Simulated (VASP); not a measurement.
# MgAu (Pm-3m) in VASP: further runs

MgAu is run at these levels: PBEsol; tasks: single point, relaxation of cell and atoms.

Everything below comes from runs of VASP 6.6.1. Logs are shortened: lines on timing, memory, paths and dates and some standing lists are left out, and cuts for length are marked.

### 1 The cell of the first run

The structure is cubic, space group Pm-3m (No. 221). The conventional cell has a = 3.253 Å, b = 3.253 Å, c = 3.253 Å, α = 90.00°, β = 90.00°, γ = 90.00°. Within 3.7 Å of Mg (site symmetry m-3m) lie 8 Au at 2.82 Å and 6 Mg at 3.25 Å. Au (site symmetry m-3m) has 8 Mg at 2.82 Å and 6 Au at 3.25 Å within 3.7 Å.

### 2 Single point, PBEsol

File INCAR:

```
SYSTEM = MgAu
  PREC = Accurate
  ENCUT = 520
  EDIFF = 1E-6
  ISMEAR = -1
  SIGMA = 0.1
  LREAL = .FALSE.
  LASPH = .TRUE.
  NELM = 80
  ALGO = Normal
  ISIF = 2
  LWAVE = .FALSE.
  LCHARG = .FALSE.
  GGA = PS
  NBANDS = 14
```

File KPOINTS:

```
Automatic mesh
0
G
  7 7 7
  0 0 0
```

File POSCAR:

```
MgAu
1.0
    3.2527276020      0.0000000000      0.0000000000
    0.0000000000      3.2527276020      0.0000000000
    0.0000000000      0.0000000000      3.2527276020
Mg Au
1 1
Direct
    0.5000000000      0.5000000000      0.5000000000
    0.0000000000      0.0000000000      0.0000000000
```

Potentials or basis: VASP PAW PBE potentials, release 64 (Mg, Au).

Run with:

```bash
cat potpaw_PBE.64/Mg/POTCAR potpaw_PBE.64/Au/POTCAR > POTCAR
mpirun -np 1 vasp_std > vasp.out
```

OUTCAR:

```text
SYSTEM = MgAu
   PREC = Accurate
   ENCUT = 520
   EDIFF = 1E-6
   ISMEAR = -1
   LREAL = .FALSE.
   LASPH = .TRUE.
   NELM = 80
   ISIF = 2
   GGA = PS

 ion  position               nearest neighbor table
   1  0.500  0.500  0.500-   2 2.82   2 2.82   2 2.82   2 2.82   2 2.82   2 2.82   2 2.82   2 2.82

   2  0.000  0.000  0.000-   1 2.82   1 2.82   1 2.82   1 2.82   1 2.82   1 2.82   1 2.82   1 2.82

  LATTYP: Found a simple cubic cell.
 ALAT       =     3.2527276020

  Lattice vectors:

 A1 = (   3.2527276020,   0.0000000000,   0.0000000000)
 A2 = (   0.0000000000,   3.2527276020,   0.0000000000)
 A3 = (   0.0000000000,   0.0000000000,   3.2527276020)

Analysis of symmetry for initial positions (statically):
=====================================================================
 Subroutine PRICEL returns:
 Original cell was already a primitive cell.

 Routine SETGRP: Setting up the symmetry group for a
 simple cubic supercell.

 Subroutine GETGRP returns: Found 48 space group operations
 (whereof 48 operations were pure point group operations)
 out of a pool of 48 trial point group operations.

The static configuration has the point symmetry O_h .

Analysis of symmetry for dynamics (positions and initial velocities):
=====================================================================
 Subroutine PRICEL returns:
 Original cell was already a primitive cell.

 Routine SETGRP: Setting up the symmetry group for a
 simple cubic supercell.

 Subroutine GETGRP returns: Found 48 space group operations
 (whereof 48 operations were pure point group operations)
 out of a pool of 48 trial point group operations.

The dynamic configuration has the point symmetry O_h .

 Subroutine INISYM returns: Found 48 space group operations
 (whereof 48 operations are pure point group operations),
 and found     1 'primitive' translations

----------------------------------------------------------------------------------------

                                     Primitive cell

  volume of cell :      34.4146

  direct lattice vectors                    reciprocal lattice vectors
     3.252727602  0.000000000  0.000000000     0.307434290  0.000000000  0.000000000
     0.000000000  3.252727602  0.000000000     0.000000000  0.307434290  0.000000000
     0.000000000  0.000000000  3.252727602     0.000000000  0.000000000  0.307434290

  length of vectors
     3.252727602  3.252727602  3.252727602     0.307434290  0.307434290  0.307434290

  position of ions in fractional coordinates (direct lattice)
     0.500000000  0.500000000  0.500000000
     0.000000000  0.000000000  0.000000000

  ion indices of the primitive-cell ions
   primitive index   ion index
                 1           1
                 2           2

----------------------------------------------------------------------------------------

 KPOINTS: Automatic mesh

Automatic generation of k-mesh.
 Grid dimensions read from file:
 generate k-points for:    7    7    7

 Generating k-lattice:

  Cartesian coordinates                     Fractional coordinates (reciprocal lattice)
     0.043919184  0.000000000  0.000000000     0.142857143  0.000000000  0.000000000
     0.000000000  0.043919184  0.000000000     0.000000000  0.142857143  0.000000000
     0.000000000  0.000000000  0.043919184     0.000000000  0.000000000  0.142857143

  Length of vectors
     0.043919184  0.043919184  0.043919184

  Shift w.r.t. Gamma in fractional coordinates (k-lattice)
     0.000000000  0.000000000  0.000000000

 Subroutine IBZKPT returns following result:
 ===========================================

 Found     20 irreducible k-points:

 Following reciprocal coordinates:
            Coordinates               Weight
  0.000000  0.000000  0.000000      1.000000
  0.142857  0.000000  0.000000      6.000000
  0.285714  0.000000  0.000000      6.000000
  0.428571  0.000000  0.000000      6.000000
  0.142857  0.142857  0.000000     12.000000
  0.285714  0.142857  0.000000     24.000000
[... 12 lines left out ...]
  0.428571  0.428571  0.285714     24.000000
  0.428571  0.428571  0.428571      8.000000
   k-points           NKPTS =     20   k-points in BZ     NKDIM =     20   number of bands    NBANDS=     14
   number of dos      NEDOS =    301   number of ions     NIONS =      2
   total plane-waves  NPLWV =  13824
   dimension x,y,z NGX =    24 NGY =   24 NGZ =   24
   dimension x,y,z NGXF=    48 NGYF=   48 NGZF=   48
   ions per type =               1   1
   NGX,Y,Z   is equivalent  to a cutoff of  12.27, 12.27, 12.27 a.u.
   NGXF,Y,Z  is equivalent  to a cutoff of  24.53, 24.53, 24.53 a.u.
 SYSTEM =  MgAu
   PREC   = accura    normal or accurate (medium, high low for compatibility)
   ISTART =      0    job   : 0-new  1-cont  2-samecut
   ICHARG =      2    charge: 1-file 2-atom 10-const
   ISPIN  =      1    spin polarized calculation?
   LNONCOLLINEAR =      F non collinear calculations
   LSORBIT =      F    spin-orbit coupling
   LASPH  =      T    aspherical Exc in radial PAW
   ENCUT  =  520.0 eV  38.22 Ry    6.18 a.u.   6.05  6.05  6.05*2*pi/ulx,y,z
   NELM   =     80;   NELMIN=  2; NELMDL= -5     # of ELM steps
   EDIFF  = 0.1E-05   stopping-criterion for ELM
   LREAL  =      F    real-space projection
   EDIFFG = 0.1E-04   stopping-criterion for IOM
   NSW    =      0    number of steps for IOM
   IBRION =     -1    ionic relax: 0-MD 1-quasi-New 2-CG
   NFREE  =      0    steps in history (QN), initial steepest desc. (CG)
   ISIF   =      2    stress and relaxation
   ISYM   =      2    0-nonsym 1-usesym 2-fastsym
   POTIM  = 0.5000    time-step for ionic-motion
   TEBEG  =    0.0;   TEEND  =   0.0 temperature during run
   PSTRESS=    0.0 pullay stress
   NELECT =      13.0000    total number of electrons
   NUPDOWN=      -1.0000    fix difference up-down
   EMIN   =  10.00;   EMAX   =-10.00  energy-range for DOS
   EFERMI =   0.00;   METHOD = LEGACY
   ISMEAR =    -1;   SIGMA  =   0.10  broadening in eV -4-tet -1-fermi 0-gaus
   EFERMI_NEDOS =   21; number of points for ismear=-14 and -15
   IALGO  =     38    algorithm
   IMIX   =      4    mixing-type and parameters
     AMIX     =   0.40;   BMIX     =  1.00
     AMIX_MAG =   1.60;   BMIX_MAG =  1.00
  volume/ion in A,a.u.               =      17.21       116.12
  Fermi-wavevector in a.u.,A,eV,Ry     =   1.183427  2.236353 19.054962  1.400500
  Thomas-Fermi vector in A             =   2.319662
   LORBIT       =      0    0 simple, 1 ext, 2 COOP (PROOUT), +10 PAW based schemes
   GGA     = PS    functional components
   LHFCALC =     F    Hartree Fock is set to
   AEXX    =    0.0000 exact exchange contribution
   IVDW    =     0    specifies the selected vdW correction
   LEPSILON=     F    determine dielectric tensor
   LRPA    =     F    only Hartree local field effects (RPA)
 non-spin polarized calculation
  energy-cutoff  :      520.00
  volume of cell :       34.41
 maximum number of plane-waves:       940
   NGX = 13   NGY = 13   NGZ = 13

 number of electron      12.9999997 magnetization

 Free energy of the ion-electron system (eV)
  ---------------------------------------------------
  ext. energy  EPLUGINS =         0.00000000
  ---------------------------------------------------
  free energy    TOTEN  =        -6.88931930 eV

  energy without entropy =       -6.87646199  energy(sigma->0) =       -6.88289064

 E-fermi :   6.8584     XC(G=0): -11.1515

 val. band max:        6.5653367047   @ k =   0.4286   0.4286   0.4286
 cond. band min:       6.8981879302   @ k =   0.4286   0.2857   0.2857
 fundamental gap:      0.3328512255
 Fermi energy:         6.8583668578

 k-point     1 :       0.0000    0.0000    0.0000
  band No.  band energies     occupation
      1      -2.3968      2.00000
      2       0.9543      2.00000
      3       0.9543      2.00000
      4       2.7471      2.00000
      5       2.7471      2.00000
      6       2.7471      2.00000
      7      12.2315      0.00000
      8      12.2315      0.00000
      9      12.2315      0.00000
     10      15.7499      0.00000
     11      15.7499      0.00000
     12      17.1015      0.00000
     13      24.2979      0.00000
     14      24.2979      0.00000

 k-point     2 :       0.1429    0.0000    0.0000
  band No.  band energies     occupation
      1      -2.0725      2.00000
      2       1.0065      2.00000
      3       1.1090      2.00000
      4       2.5997      2.00000
      5       2.5997      2.00000
      6       2.7640      2.00000
      7      10.0814      0.00000
      8      12.6702      0.00000
      9      12.6702      0.00000
     10      15.4633      0.00000
     11      16.5098      0.00000
     12      19.0631      0.00000
     13      23.0822      0.00000
     14      23.0822      0.00000

 k-point     3 :       0.2857    0.0000    0.0000
  band No.  band energies     occupation
      1      -1.2052      2.00000
      2       1.1276      2.00000
      3       1.5422      2.00000
      4       2.2945      2.00000
      5       2.2945      2.00000
      6       2.8022      2.00000
      7       7.1260      0.12871
      8      13.7986      0.00000
      9      13.7986      0.00000
     10      14.8381      0.00000
     11      17.1089      0.00000
     12      20.8366      0.00000
     13      20.8366      0.00000
     14      21.9720      0.00000

 k-point     4 :       0.4286    0.0000    0.0000
  band No.  band energies     occupation
      1      -0.2840      2.00000
      2       1.2287      2.00000
      3       2.0711      2.00000
      4       2.0711      2.00000
      5       2.2465      2.00000
      6       2.8331      2.00000
      7       4.7478      2.00000
      8      14.3561      0.00000
      9      15.0879      0.00000
     10      15.0879      0.00000
     11      18.0581      0.00000
     12      18.9847      0.00000
     13      18.9847      0.00000
     14      19.6526      0.00000

 k-point     5 :       0.1429    0.1429    0.0000
  band No.  band energies     occupation
      1      -1.7500      2.00000
      2       1.1042      2.00000
      3       1.2196      2.00000
      4       2.4351      2.00000
      5       2.6042      2.00000
      6       2.6311      2.00000
      7      10.4008      0.00000
      8      10.5072      0.00000
      9      13.1183      0.00000
     10      15.6974      0.00000
     11      18.0737      0.00000
[... 208 lines left out ...]
 k-point    18 :       0.4286    0.2857    0.2857
  band No.  band energies     occupation
      1       0.8544      2.00000
      2       1.3179      2.00000
      3       1.4829      2.00000
      4       2.3251      2.00000
      5       2.4960      2.00000
      6       4.1265      2.00000
      7       6.8982      0.80348
      8      10.9425      0.00000
      9      11.3826      0.00000
     10      13.5718      0.00000
     11      13.6664      0.00000
     12      16.9636      0.00000
     13      19.0588      0.00000
     14      24.4270      0.00000

 k-point    19 :       0.4286    0.4286    0.2857
  band No.  band energies     occupation
      1       0.7317      2.00000
      2       1.2513      2.00000
      3       1.2933      2.00000
      4       2.4408      2.00000
      5       3.2873      2.00000
      6       5.2746      2.00000
      7       7.6396      0.00081
      8       8.4930      0.00000
      9      11.7311      0.00000
     10      12.7719      0.00000
     11      14.5870      0.00000
     12      15.0592      0.00000
     13      16.6335      0.00000
     14      26.0764      0.00000

 k-point    20 :       0.4286    0.4286    0.4286
  band No.  band energies     occupation
      1       0.8606      2.00000
      2       0.9543      2.00000
      3       0.9543      2.00000
      4       3.3203      2.00000
      5       3.3203      2.00000
      6       6.5653      1.89865
      7       8.8823      0.00000
      8       8.8823      0.00000
      9      10.5553      0.00000
     10      11.9571      0.00000
     11      13.2555      0.00000
     12      13.2555      0.00000
     13      14.4676      0.00000
     14      29.3102      0.00000

------------------------ aborting loop because EDIFF is reached ----------------------------------------

  FORCE on cell =-STRESS in cart. coord.  units (eV):
  Direction    XX          YY          ZZ          XY          YZ          ZX
  --------------------------------------------------------------------------------------
  -------------------------------------------------------------------------------------
  Total       -0.0508922     -0.0508922     -0.0508922      0.0000000     -0.0000000      0.0000000
  in kB       -2.3692912     -2.3692912     -2.3692912      0.0000000     -0.0000000      0.0000000
  external PRESSURE =      -2.3692912 kB  Pullay stress =       0.0000000 kB

 VOLUME and BASIS-vectors are now :
 -----------------------------------------------------------------------------
  energy-cutoff  :      520.00
  volume of cell :       34.41
      direct lattice vectors                 reciprocal lattice vectors
     3.252727602  0.000000000  0.000000000     0.307434290  0.000000000  0.000000000
     0.000000000  3.252727602  0.000000000     0.000000000  0.307434290  0.000000000
     0.000000000  0.000000000  3.252727602     0.000000000  0.000000000  0.307434290

 POSITION                                       TOTAL-FORCE (eV/Angst)
 -----------------------------------------------------------------------------------
      1.62636      1.62636      1.62636         0.000000      0.000000      0.000000
      0.00000      0.00000      0.00000         0.000000      0.000000      0.000000
 -----------------------------------------------------------------------------------
    total drift:                                0.000000      0.000000      0.000000

  FREE ENERGIE OF THE ION-ELECTRON SYSTEM (eV)
  ---------------------------------------------------
  free  energy   TOTEN  =        -6.8893192958 eV

  energy  without entropy=       -6.8764619891  energy(sigma->0) =       -6.88289064
```

Run time: 6 s. Hardware: 1 thread of Intel Xeon Platinum 8375C at 2.90GHz (Ice Lake), shared host; peak memory 0.14 GiB.

Results:

* Free energy: -6.8893 eV
* Pressure: -0.2 GPa

Caveat: the PAW data sets were made with another functional, which shifts forces and pressure a little; spin-orbit coupling is left out, which moves the levels of the heavy elements.

### 3 Relaxation of cell and atoms, PBEsol

This run uses another cell than the first one, of 17.31 Å³/atom, 1.006 times its volume.

File INCAR:

```
SYSTEM = MgAu
PREC = Accurate
ENCUT = 600
EDIFF = 1E-6
ISMEAR = -1
SIGMA = 0.1
LREAL = .False.
LASPH = .True.
NELM = 80
ALGO = Normal
ISIF = 3
LWAVE = .False.
LCHARG = .False.
GGA = PS
IBRION = 2
NSW = 80
EDIFFG = -0.02
```

File KPOINTS:

```
regular mesh
0
Gamma
  7 7 7
  0 0 0
```

File POSCAR:

```
MgAu
1.0
    3.2590000000      0.0000000000      0.0000000000
    0.0000000000      3.2590000000      0.0000000000
    0.0000000000      0.0000000000      3.2590000000
Mg Au
1 1
Direct
    0.5000000000      0.5000000000      0.5000000000
    0.0000000000      0.0000000000      0.0000000000
```

Potentials or basis: VASP PAW PBE potentials, release 64 (Mg, Au).

Run with:

```bash
cat potpaw_PBE.64/Mg/POTCAR potpaw_PBE.64/Au/POTCAR > POTCAR
mpirun -np 1 vasp_std > vasp.out
```

It took 18 s on 1 thread of Intel Xeon Platinum 8375C at 2.90GHz (Ice Lake), shared host; peak memory 0.17 GiB.

It converged, with:

| Property | Result |
| --- | --- |
| Free energy | -6.8894 eV |
| Relaxed volume | 17.17 Å³/atom |
| Relaxed cell | a = 3.251 Å, b = 3.251 Å, c = 3.251 Å, α = 90.00°, β = 90.00°, γ = 90.00° |
| Space group after relaxing (to 0.05 Å) | Pm-3m (No. 221) |
| Energy gained by relaxing | 0.3 meV/atom |
| Ionic steps | 3 |
| Pressure after relaxing | 0.0 GPa |

Step by step:
```csv
step,energy change (eV),largest force (eV/Å),pressure (GPa),volume (Å³)
1,0.0000,0.0000,-0.73,34.61
2,-0.0005,0.0000,0.30,34.22
3,-0.0006,0.0000,0.02,34.34
```

Final structure:
```xyz
2
Lattice="3.2505 0.0000 0.0000 0.0000 3.2505 0.0000 0.0000 0.0000 3.2505" Properties=species:S:1:pos:R:3 pbc="T T T"
Mg    1.6253    1.6253    1.6253
Au    0.0000    0.0000    0.0000
```

Levels at points of the mesh, in eV from the Fermi level:
```tsv
k point	band 3	band 4	band 5	band 6	band 7	band 8	band 9	band 10
(0.00, 0.00, 0.00)	-5.92	-4.12	-4.12	-4.12	5.38	5.38	5.38	8.90
```

Caveat: the PAW data sets were made with another functional, which shifts forces and pressure a little; spin-orbit coupling is left out, which moves the levels of the heavy elements.
